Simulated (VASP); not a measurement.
# GaSn3 (Fm-3m) in VASP: single point with r2SCAN

Aim: the single point of GaSn3 with r2SCAN.

Everything below comes from runs of VASP 6.6.1. Logs are shortened: lines on timing, memory, paths and dates and some standing lists are left out, and cuts for length are marked.

### Step 1. The cell of the first run

It takes space group Fm-3m (No. 225, cubic). Conventional cell: a = 7.392 Å, b = 7.392 Å, c = 7.392 Å, α = 90.00°, β = 90.00°, γ = 90.00°. Ga (site symmetry m-3m) has 14 Sn at 3.20 to 3.70 Å within 4.2 Å. Within 4.2 Å of Sn (site symmetry -43m) lie 4 Ga at 3.20 Å and 10 Sn at 3.20 to 3.70 Å. Within 4.2 Å of Sn (site symmetry m-3m) lie 8 Sn at 3.20 Å and 6 Ga at 3.70 Å.

### Step 2. Single point, r2SCAN (functional r2SCAN, strained)

Contents of POSCAR:

```
GaSn3
1.0
    0.0000000000      3.6961362140      3.6961362140
    3.6961362140      0.0000000000      3.6961362140
    3.6961362140      3.6961362140      0.0000000000
Ga Sn
1 3
Direct
    0.0000000000      0.0000000000      0.0000000000
    0.2500000000      0.2500000000      0.2500000000
    0.7500000000      0.7500000000      0.7500000000
    0.5000000000      0.5000000000      0.5000000000
```

Contents of INCAR.step1:

```
ALGO = Normal
EDIFF = 1E-4
ENCUT = 520
GGA = PE
ISMEAR = 0
LASPH = T
LCHARG = F
LREAL = F
LWAVE = T
NBANDS = 36
NELM = 100
PREC = Accurate
SIGMA = 0.1
```

Contents of INCAR.step2:

```
ALGO = Normal
EDIFF = 1E-7
ENCUT = 520
ISIF = 2
ISMEAR = 0
ISTART = 1
LASPH = T
LCHARG = F
LMIXTAU = T
LREAL = F
LWAVE = F
METAGGA = R2SCAN
NBANDS = 36
NELM = 100
PREC = Accurate
SIGMA = 0.1
```

Contents of KPOINTS:

```
k-points
0
Gamma
  10 10 10
```

Potentials or basis: VASP PAW PBE potentials, release 64 (Ga_d, Sn_d).

Run with:

```sh
cat potpaw_PBE.64/Ga_d/POTCAR potpaw_PBE.64/Sn_d/POTCAR > POTCAR
cp INCAR.step1 INCAR
mpirun -np 1 vasp_std > vasp.out
cp INCAR.step2 INCAR
mpirun -np 1 vasp_std > vasp.out
```

OUTCAR:

```text
EDIFF = 1E-7
   ENCUT = 520
   ISIF = 2
   ISMEAR = 0
   ISTART = 1
   LASPH = T
   LREAL = F
   METAGGA = R2SCAN
   NELM = 100
   PREC = Accurate

 ion  position               nearest neighbor table
   1  0.000  0.000  0.000-   2 3.20   3 3.20   3 3.20   3 3.20   3 3.20   2 3.20   2 3.20   2 3.20

   2  0.250  0.250  0.250-   1 3.20   4 3.20   1 3.20   1 3.20   1 3.20   4 3.20   4 3.20   4 3.20
                             3 3.70   3 3.70   3 3.70   3 3.70   3 3.70   3 3.70
   3  0.750  0.750  0.750-   1 3.20   4 3.20   4 3.20   4 3.20   4 3.20   1 3.20   1 3.20   1 3.20
                             2 3.70   2 3.70   2 3.70   2 3.70   2 3.70   2 3.70
   4  0.500  0.500  0.500-   2 3.20   3 3.20   2 3.20   2 3.20   2 3.20   3 3.20   3 3.20   3 3.20

  LATTYP: Found a face centered cubic cell.
 ALAT       =     7.3922724280

  Lattice vectors:

 A1 = (   0.0000000000,   3.6961362140,   3.6961362140)
 A2 = (   3.6961362140,   0.0000000000,   3.6961362140)
 A3 = (   3.6961362140,   3.6961362140,   0.0000000000)

Analysis of symmetry for initial positions (statically):
=====================================================================
 Subroutine PRICEL returns:
 Original cell was already a primitive cell.

 Routine SETGRP: Setting up the symmetry group for a
 face centered cubic supercell.

 Subroutine GETGRP returns: Found 48 space group operations
 (whereof 48 operations were pure point group operations)
 out of a pool of 48 trial point group operations.

The static configuration has the point symmetry O_h .

Analysis of symmetry for dynamics (positions and initial velocities):
=====================================================================
 Subroutine PRICEL returns:
 Original cell was already a primitive cell.

 Routine SETGRP: Setting up the symmetry group for a
 face centered cubic supercell.

 Subroutine GETGRP returns: Found 48 space group operations
 (whereof 48 operations were pure point group operations)
 out of a pool of 48 trial point group operations.

The dynamic configuration has the point symmetry O_h .

 Subroutine INISYM returns: Found 48 space group operations
 (whereof 48 operations are pure point group operations),
 and found     1 'primitive' translations

----------------------------------------------------------------------------------------

                                     Primitive cell

  volume of cell :     100.9890

  direct lattice vectors                    reciprocal lattice vectors
     0.000000000  3.696136214  3.696136214    -0.135276400  0.135276400  0.135276400
     3.696136214  0.000000000  3.696136214     0.135276400 -0.135276400  0.135276400
     3.696136214  3.696136214  0.000000000     0.135276400  0.135276400 -0.135276400

  length of vectors
     5.227125962  5.227125962  5.227125962     0.234305597  0.234305597  0.234305597

  position of ions in fractional coordinates (direct lattice)
     0.000000000  0.000000000  0.000000000
     0.250000000  0.250000000  0.250000000
     0.750000000  0.750000000  0.750000000
     0.500000000  0.500000000  0.500000000

  ion indices of the primitive-cell ions
   primitive index   ion index
                 1           1
                 2           2
                 3           3
                 4           4

----------------------------------------------------------------------------------------

 KPOINTS: k-points

Automatic generation of k-mesh.
 Grid dimensions read from file:
 generate k-points for:   10   10   10

 Generating k-lattice:

  Cartesian coordinates                     Fractional coordinates (reciprocal lattice)
    -0.013527640  0.013527640  0.013527640     0.100000000  0.000000000  0.000000000
     0.013527640 -0.013527640  0.013527640     0.000000000  0.100000000  0.000000000
     0.013527640  0.013527640 -0.013527640     0.000000000  0.000000000  0.100000000

  Length of vectors
     0.023430560  0.023430560  0.023430560

  Shift w.r.t. Gamma in fractional coordinates (k-lattice)
     0.000000000  0.000000000  0.000000000

 Subroutine IBZKPT returns following result:
 ===========================================

 Found     47 irreducible k-points:

 Following reciprocal coordinates:
            Coordinates               Weight
  0.000000  0.000000  0.000000      1.000000
  0.100000  0.000000  0.000000      8.000000
  0.200000  0.000000  0.000000      8.000000
  0.300000  0.000000  0.000000      8.000000
  0.400000  0.000000  0.000000      8.000000
  0.500000  0.000000  0.000000      4.000000
[... 16 lines left out ...]
  0.300000  0.300000  0.000000      6.000000
  0.400000  0.300000  0.000000     24.000000
 [... further k-points ...]
   k-points           NKPTS =     47   k-points in BZ     NKDIM =     47   number of bands    NBANDS=     36
   number of dos      NEDOS =    301   number of ions     NIONS =      4
   total plane-waves  NPLWV =  64000
   dimension x,y,z NGX =    40 NGY =   40 NGZ =   40
   dimension x,y,z NGXF=    80 NGYF=   80 NGZF=   80
   ions per type =               1   3
   NGX,Y,Z   is equivalent  to a cutoff of  12.72, 12.72, 12.72 a.u.
   NGXF,Y,Z  is equivalent  to a cutoff of  25.44, 25.44, 25.44 a.u.
 SYSTEM =  unknown system
   PREC   = accura    normal or accurate (medium, high low for compatibility)
   ISTART =      1    job   : 0-new  1-cont  2-samecut
   ICHARG =      0    charge: 1-file 2-atom 10-const
   ISPIN  =      1    spin polarized calculation?
   LNONCOLLINEAR =      F non collinear calculations
   LSORBIT =      F    spin-orbit coupling
   LASPH  =      T    aspherical Exc in radial PAW
   ENCUT  =  520.0 eV  38.22 Ry    6.18 a.u.   9.72  9.72  9.72*2*pi/ulx,y,z
   NELM   =    100;   NELMIN=  2; NELMDL=  0     # of ELM steps
   EDIFF  = 0.1E-06   stopping-criterion for ELM
   LREAL  =      F    real-space projection
   EDIFFG = 0.1E-05   stopping-criterion for IOM
   NSW    =      0    number of steps for IOM
   IBRION =     -1    ionic relax: 0-MD 1-quasi-New 2-CG
   NFREE  =      0    steps in history (QN), initial steepest desc. (CG)
   ISIF   =      2    stress and relaxation
   ISYM   =      2    0-nonsym 1-usesym 2-fastsym
   POTIM  = 0.5000    time-step for ionic-motion
   TEBEG  =    0.0;   TEEND  =   0.0 temperature during run
   PSTRESS=    0.0 pullay stress
   NELECT =      55.0000    total number of electrons
   NUPDOWN=      -1.0000    fix difference up-down
   EMIN   =  10.00;   EMAX   =-10.00  energy-range for DOS
   EFERMI =   0.00;   METHOD = LEGACY
   ISMEAR =     0;   SIGMA  =   0.10  broadening in eV -4-tet -1-fermi 0-gaus
   EFERMI_NEDOS =   21; number of points for ismear=-14 and -15
   IALGO  =     38    algorithm
   IMIX   =      4    mixing-type and parameters
     AMIX     =   0.40;   BMIX     =  1.00
     AMIX_MAG =   1.60;   BMIX_MAG =  1.00
  volume/ion in A,a.u.               =      25.25       170.38
  Fermi-wavevector in a.u.,A,eV,Ry     =   1.336917  2.526407 24.318331  1.787347
  Thomas-Fermi vector in A             =   2.465506
   LORBIT       =      0    0 simple, 1 ext, 2 COOP (PROOUT), +10 PAW based schemes
   METAGGA = R2SCAN    functional components
   LHFCALC =     F    Hartree Fock is set to
   AEXX    =    0.0000 exact exchange contribution
   IVDW    =     0    specifies the selected vdW correction
   LEPSILON=     F    determine dielectric tensor
   LRPA    =     F    only Hartree local field effects (RPA)
 non-spin polarized calculation
 Gauss-broadening in eV      SIGMA  =   0.10
  energy-cutoff  :      520.00
  volume of cell :      100.99
 maximum number of plane-waves:      2764
   NGX = 19   NGY = 19   NGZ = 19

 number of electron      55.0000021 magnetization

 Free energy of the ion-electron system (eV)
  ---------------------------------------------------
  ext. energy  EPLUGINS =         0.00000000
  ---------------------------------------------------
  free energy    TOTEN  =       -84.69996284 eV

  energy without entropy =      -84.69111099  energy(sigma->0) =      -84.69553692

 E-fermi :   7.4697     XC(G=0): -11.4023

 val. band max:        7.4371858257   @ k =   0.1000   0.0000   0.0000
 cond. band min:       7.4738377244   @ k =  -0.2000   0.2000   0.0000
 fundamental gap:      0.0366518987
 Fermi energy:         7.4697471324

 k-point     1 :       0.0000    0.0000    0.0000
  band No.  band energies     occupation
      1     -14.7579      2.00000
      2     -14.7579      2.00000
      3     -14.7573      2.00000
      4     -14.7573      2.00000
      5     -14.7573      2.00000
      6     -14.6847      2.00000
[... 28 lines left out ...]
     35      12.0498      0.00000
     36      16.8919      0.00000

 k-point     2 :       0.1000    0.0000    0.0000
  band No.  band energies     occupation
      1     -14.7607      2.00000
      2     -14.7607      2.00000
      3     -14.7604      2.00000
      4     -14.7540      2.00000
      5     -14.7540      2.00000
      6     -14.6820      2.00000
[... 28 lines left out ...]
     35      12.4237      0.00000
     36      16.0479      0.00000

 k-point     3 :       0.2000    0.0000    0.0000
  band No.  band energies     occupation
      1     -14.7688      2.00000
      2     -14.7688      2.00000
      3     -14.7643      2.00000
      4     -14.7431      2.00000
      5     -14.7431      2.00000
      6     -14.6755      2.00000
[... 28 lines left out ...]
     35      13.3900      0.00000
     36      14.3578      0.00000

 k-point     4 :       0.3000    0.0000    0.0000
  band No.  band energies     occupation
      1     -14.7776      2.00000
      2     -14.7776      2.00000
      3     -14.7630      2.00000
      4     -14.7270      2.00000
      5     -14.7270      2.00000
      6     -14.6683      2.00000
[... 28 lines left out ...]
     35      14.3839      0.00000
     36      14.3839      0.00000

 k-point     5 :       0.4000    0.0000    0.0000
  band No.  band energies     occupation
      1     -14.7840      2.00000
      2     -14.7840      2.00000
      3     -14.7568      2.00000
      4     -14.7095      2.00000
      5     -14.7095      2.00000
      6     -14.6630      2.00000
[... 655 lines left out ...]
 k-point    22 :      -0.2000    0.2000    0.0000
  band No.  band energies     occupation
      1     -14.7832      2.00000
      2     -14.7741      2.00000
      3     -14.7622      2.00000
      4     -14.7274      2.00000
      5     -14.7226      2.00000
      6     -14.6730      2.00000
[... 28 lines left out ...]
     35      14.4167      0.00000
     36      14.6876      0.00000

 k-point    23 :       0.3000    0.3000    0.0000
  band No.  band energies     occupation
      1     -14.7881      2.00000
      2     -14.7881      2.00000
      3     -14.7354      2.00000
      4     -14.7313      2.00000
      5     -14.7259      2.00000
      6     -14.6728      2.00000
[... 28 lines left out ...]
     35      13.3043      0.00000
     36      13.4594      0.00000

 k-point    24 :       0.4000    0.3000    0.0000
  band No.  band energies     occupation
      1     -14.7913      2.00000
      2     -14.7895      2.00000
      3     -14.7370      2.00000
      4     -14.7280      2.00000
      5     -14.7142      2.00000
      6     -14.6619      2.00000
[... 28 lines left out ...]
     35      12.4895      0.00000
     36      13.6203      0.00000

 [... further k-points ...]
[... 5 lines left out ...]
  --------------------------------------------------------------------------------------
  -------------------------------------------------------------------------------------
  Total       -0.1515451     -0.1515451     -0.1515451     -0.0000000      0.0000000      0.0000000
  in kB       -2.4042443     -2.4042443     -2.4042443     -0.0000000      0.0000000      0.0000000
  external PRESSURE =      -2.4042443 kB  Pullay stress =       0.0000000 kB

 VOLUME and BASIS-vectors are now :
 -----------------------------------------------------------------------------
  energy-cutoff  :      520.00
  volume of cell :      100.99
      direct lattice vectors                 reciprocal lattice vectors
     0.000000000  3.696136214  3.696136214    -0.135276400  0.135276400  0.135276400
     3.696136214  0.000000000  3.696136214     0.135276400 -0.135276400  0.135276400
     3.696136214  3.696136214  0.000000000     0.135276400  0.135276400 -0.135276400

 POSITION                                       TOTAL-FORCE (eV/Angst)
 -----------------------------------------------------------------------------------
      0.00000      0.00000      0.00000        -0.000000     -0.000000     -0.000000
      1.84807      1.84807      1.84807        -0.000000     -0.000000     -0.000000
      5.54420      5.54420      5.54420         0.000000      0.000000      0.000000
      3.69614      3.69614      3.69614        -0.000000     -0.000000     -0.000000
 -----------------------------------------------------------------------------------
    total drift:                               -0.000000      0.000000      0.000000

  FREE ENERGIE OF THE ION-ELECTRON SYSTEM (eV)
  ---------------------------------------------------
  free  energy   TOTEN  =       -84.6999628445 eV

  energy  without entropy=      -84.6911109879  energy(sigma->0) =      -84.69553692
```

Run time: 7.6 min. Hardware: 1 thread of Intel Xeon Platinum 8259CL at 2.50GHz (Skylake/Cascade Lake), shared host; peak memory 0.35 GiB.

What came out:

| Property | Result |
| --- | --- |
| Free energy | -84.7000 eV |
| Pressure | -0.2 GPa |

Caveat: the cell differs from its parent crystal (functional r2SCAN, strained); the PAW data sets were made with another functional, which shifts forces and pressure a little; spin-orbit coupling is left out, which moves the levels of the heavy elements.
